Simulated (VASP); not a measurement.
# Rb3Pt (R-3m) in VASP: single point with PBE

Aim: the single point of Rb3Pt with PBE.

Everything below comes from runs of VASP 6.6.1. Logs are shortened: lines on timing, memory, paths and dates and some standing lists are left out, and cuts for length are marked.

**1. The cell of the first run**

Symmetry: R-3m, No. 166, trigonal system. Conventional cell: a = 7.042 Å, b = 7.042 Å, c = 10.339 Å, α = 90.00°, β = 90.00°, γ = 120.00°. Rb (site symmetry 2/m) has 8 Rb at 3.52 to 4.00 Å and 4 Pt at 3.52 to 4.00 Å within 4.6 Å. Pt (site symmetry -3m) has 12 Rb at 3.52 to 4.00 Å within 4.6 Å.

**2. Single point, PBE (strained)**

The input, INCAR:

```
ALGO = Normal
EDIFF = 1E-6
ENCUT = 520
GGA = PE
ISIF = 2
ISMEAR = 0
LASPH = T
LCHARG = F
LREAL = F
LWAVE = F
NBANDS = 26
NELM = 100
PREC = Accurate
SIGMA = 0.1
```

The input, KPOINTS:

```
k-points
0
Gamma
  9 9 9
```

The input, POSCAR:

```
Rb3Pt
1.0
    5.3093016966      0.3299274000      0.3299274000
    0.3299274000      5.3093016966      0.3299274000
    0.3299274000      0.3299274000      5.3093016966
Rb Pt
3 1
Direct
    0.0000000000      0.0000000000      0.5000000000
    0.0000000000      0.5000000000      0.0000000000
    0.5000000000      0.0000000000      0.0000000000
    0.5000000000      0.5000000000      0.5000000000
```

Potentials or basis: VASP PAW PBE potentials, release 64 (Rb_sv, Pt).

Run with:

```sh
cat potpaw_PBE.64/Rb_sv/POTCAR potpaw_PBE.64/Pt/POTCAR > POTCAR
mpirun -np 1 vasp_std > vasp.out
```

OUTCAR:

```text
EDIFF = 1E-6
   ENCUT = 520
   GGA = PE
   ISIF = 2
   ISMEAR = 0
   LASPH = T
   LREAL = F
   NELM = 100
   PREC = Accurate

 ion  position               nearest neighbor table
   1  0.000  0.000  0.500-   2 3.52   3 3.52   2 3.52   4 3.52   3 3.52   4 3.52   2 4.00   2 4.00
                             3 4.00   4 4.00   3 4.00   4 4.00
   2  0.000  0.500  0.000-   1 3.52   4 3.52   1 3.52   3 3.52   3 3.52   4 3.52   1 4.00   1 4.00
                             3 4.00   4 4.00   4 4.00   3 4.00
   3  0.500  0.000  0.000-   1 3.52   4 3.52   2 3.52   4 3.52   1 3.52   2 3.52   1 4.00   4 4.00
                             2 4.00   4 4.00   1 4.00   2 4.00
   4  0.500  0.500  0.500-   2 3.52   3 3.52   1 3.52   3 3.52   1 3.52   2 3.52   1 4.00   3 4.00
                             2 4.00   3 4.00   2 4.00   1 4.00

  LATTYP: Found a trigonal (rhomboedric) cell.
 ALAT       =     5.3297644117
 COS(alpha) =     0.1271622500

  Lattice vectors:

 A1 = (   5.3093016966,   0.3299274000,   0.3299274000)
 A2 = (   0.3299274000,   5.3093016966,   0.3299274000)
 A3 = (   0.3299274000,   0.3299274000,   5.3093016966)

Analysis of symmetry for initial positions (statically):
=====================================================================
 Subroutine PRICEL returns:
 Original cell was already a primitive cell.

 Routine SETGRP: Setting up the symmetry group for a
 trigonal (rhombohedral) supercell.

 Subroutine GETGRP returns: Found 12 space group operations
 (whereof 12 operations were pure point group operations)
 out of a pool of 12 trial point group operations.

The static configuration has the point symmetry D_3d.

Analysis of symmetry for dynamics (positions and initial velocities):
=====================================================================
 Subroutine PRICEL returns:
 Original cell was already a primitive cell.

 Routine SETGRP: Setting up the symmetry group for a
 trigonal (rhombohedral) supercell.

 Subroutine GETGRP returns: Found 12 space group operations
 (whereof 12 operations were pure point group operations)
 out of a pool of 12 trial point group operations.

The dynamic configuration has the point symmetry D_3d.

 Subroutine INISYM returns: Found 12 space group operations
 (whereof 12 operations are pure point group operations),
 and found     1 'primitive' translations

----------------------------------------------------------------------------------------

                                     Primitive cell
[... 95 lines left out ...]
   EDIFF  = 0.1E-05   stopping-criterion for ELM
   LREAL  =      F    real-space projection
   EDIFFG = 0.1E-04   stopping-criterion for IOM
   NSW    =      0    number of steps for IOM
   IBRION =     -1    ionic relax: 0-MD 1-quasi-New 2-CG
   NFREE  =      0    steps in history (QN), initial steepest desc. (CG)
   ISIF   =      2    stress and relaxation
   ISYM   =      2    0-nonsym 1-usesym 2-fastsym
   POTIM  = 0.5000    time-step for ionic-motion
   TEBEG  =    0.0;   TEEND  =   0.0 temperature during run
   PSTRESS=    0.0 pullay stress
   NELECT =      37.0000    total number of electrons
   NUPDOWN=      -1.0000    fix difference up-down
   EMIN   =  10.00;   EMAX   =-10.00  energy-range for DOS
   EFERMI =   0.00;   METHOD = LEGACY
   ISMEAR =     0;   SIGMA  =   0.10  broadening in eV -4-tet -1-fermi 0-gaus
   EFERMI_NEDOS =   21; number of points for ismear=-14 and -15
   IALGO  =     38    algorithm
   IMIX   =      4    mixing-type and parameters
     AMIX     =   0.40;   BMIX     =  1.00
     AMIX_MAG =   1.60;   BMIX_MAG =  1.00
  volume/ion in A,a.u.               =      37.00       249.69
  Fermi-wavevector in a.u.,A,eV,Ry     =   1.031307  1.948887 14.471072  1.063594
  Thomas-Fermi vector in A             =   2.165448
   LORBIT       =      0    0 simple, 1 ext, 2 COOP (PROOUT), +10 PAW based schemes
   GGA     = PE    functional components
   LHFCALC =     F    Hartree Fock is set to
   AEXX    =    0.0000 exact exchange contribution
   IVDW    =     0    specifies the selected vdW correction
   LEPSILON=     F    determine dielectric tensor
   LRPA    =     F    only Hartree local field effects (RPA)
 non-spin polarized calculation
 Gauss-broadening in eV      SIGMA  =   0.10
  energy-cutoff  :      520.00
  volume of cell :      148.00
 maximum number of plane-waves:      4001
   NGX = 19   NGY = 19   NGZ = 19

 number of electron      37.0000004 magnetization

 Free energy of the ion-electron system (eV)
  ---------------------------------------------------
  ext. energy  EPLUGINS =         0.00000000
  ---------------------------------------------------
  free energy    TOTEN  =        -7.71624092 eV

  energy without entropy =       -7.70599701  energy(sigma->0) =       -7.71111897

 E-fermi :   2.5185     XC(G=0):  -8.1588

 val. band max:        2.5117055964   @ k =   0.3333   0.2222   0.2222
 cond. band min:       2.5187464024   @ k =  -0.2222   0.2222   0.2222
 fundamental gap:      0.0070408060
 Fermi energy:         2.5184948281

 k-point     1 :       0.0000    0.0000    0.0000
  band No.  band energies     occupation
      1     -26.1448      2.00000
      2     -25.9409      2.00000
      3     -25.9409      2.00000
      4     -11.0817      2.00000
      5     -10.5233      2.00000
      6     -10.5233      2.00000
[... 685 lines left out ...]
     25       5.9474      0.00000
     26       6.9838      0.00000

 [... further k-points ...]

------------------------ aborting loop because EDIFF is reached ----------------------------------------

  FORCE on cell =-STRESS in cart. coord.  units (eV):
  Direction    XX          YY          ZZ          XY          YZ          ZX
  --------------------------------------------------------------------------------------
  -------------------------------------------------------------------------------------
  Total        1.5892446      1.5892446      1.5892446     -1.1239213     -1.1239213     -1.1239213
  in kB       17.2043713     17.2043713     17.2043713    -12.1670131    -12.1670131    -12.1670131
  external PRESSURE =      17.2043713 kB  Pullay stress =       0.0000000 kB

 VOLUME and BASIS-vectors are now :
 -----------------------------------------------------------------------------
  energy-cutoff  :      520.00
  volume of cell :      148.00
      direct lattice vectors                 reciprocal lattice vectors
     5.309301697  0.329927400  0.329927400     0.189728250 -0.011100196 -0.011100196
     0.329927400  5.309301697  0.329927400    -0.011100196  0.189728250 -0.011100196
     0.329927400  0.329927400  5.309301697    -0.011100196 -0.011100196  0.189728250

 POSITION                                       TOTAL-FORCE (eV/Angst)
 -----------------------------------------------------------------------------------
      0.16496      0.16496      2.65465         0.000000     -0.000000     -0.000000
      0.16496      2.65465      0.16496        -0.000000      0.000000     -0.000000
      2.65465      0.16496      0.16496        -0.000000      0.000000      0.000000
      2.98458      2.98458      2.98458         0.000000     -0.000000      0.000000
 -----------------------------------------------------------------------------------
    total drift:                               -0.000000      0.000000     -0.000000

  FREE ENERGIE OF THE ION-ELECTRON SYSTEM (eV)
  ---------------------------------------------------
  free  energy   TOTEN  =        -7.7162409221 eV

  energy  without entropy=       -7.7059970080  energy(sigma->0) =       -7.71111897
```

OSZICAR:

```text
N       E                     dE             d eps       ncg     rms          rms(c)
DAV:   1     0.228811742037E+03    0.22881E+03   -0.16392E+04  4420   0.122E+03
DAV:   2     0.495240795049E+01   -0.22386E+03   -0.21728E+03  6278   0.253E+02
DAV:   3    -0.819697144281E+01   -0.13149E+02   -0.13061E+02  5966   0.594E+01
DAV:   4    -0.861208774124E+01   -0.41512E+00   -0.41286E+00  6732   0.839E+00
DAV:   5    -0.861835853568E+01   -0.62708E-02   -0.62675E-02  5836   0.108E+00    0.491E+00
DAV:   6    -0.784613960128E+01    0.77222E+00   -0.31696E+00  4922   0.540E+00    0.472E+00
DAV:   7    -0.775284956331E+01    0.93290E-01   -0.51066E-01  6064   0.272E+00    0.240E+00
DAV:   8    -0.771325444730E+01    0.39595E-01   -0.16943E-01  5342   0.154E+00    0.845E-01
DAV:   9    -0.771613198244E+01   -0.28775E-02   -0.19543E-02  6224   0.577E-01    0.240E-01
DAV:  10    -0.771618727891E+01   -0.55296E-04   -0.23074E-03  5358   0.220E-01    0.396E-02
DAV:  11    -0.771623341353E+01   -0.46135E-04   -0.97479E-05  6168   0.492E-02    0.193E-02
DAV:  12    -0.771624032699E+01   -0.69135E-05   -0.23780E-05  5356   0.218E-02    0.481E-03
DAV:  13    -0.771624092211E+01   -0.59512E-06   -0.38345E-06  4668   0.793E-03
   1 F= -.77162409E+01 E0= -.77111190E+01  d E =-.102439E-01
```

stdout:

```text
POSCAR found type information on POSCAR RbPt
 POSCAR found :  2 types and       4 ions
 scaLAPACK will be used
 LDA part: xc-table for (Slater+PW92), standard interpolation
 POSCAR, INCAR and KPOINTS ok, starting setup
 FFT: planning ... GRIDC
 FFT: planning ... GRID_SOFT
 FFT: planning ... GRID
 WAVECAR not read
 entering main loop
```

Run time: 2.4 min. Hardware: 1 thread of Intel Xeon 6975P-C (Granite Rapids), shared host; peak memory 0.43 GiB.

What came out:

- Free energy: -7.7162 eV
- Pressure: 1.7 GPa
- Band gap on the k mesh: zero (an odd number of electrons rules out a gap without spin polarisation)

Stress tensor (GPa, compression positive):
```
 1.72 -1.22 -1.22
-1.22  1.72 -1.22
-1.22 -1.22  1.72
```

Levels at points of the mesh, in eV from the Fermi level:
| k point | band 14 | band 15 | band 16 | band 17 | band 18 | band 19 | band 20 | band 21 | band 22 | band 23 |
| --- | --- | --- | --- | --- | --- | --- | --- | --- | --- | --- |
| (0.00, 0.00, 0.00) | -1.67 | -1.67 | -1.49 | -1.49 | -1.44 | -0.60 | 2.14 | 2.77 | 2.77 | 3.22 |

Caveat: the cell differs from its parent crystal (strained); spin-orbit coupling is left out, which moves the levels of the heavy elements.
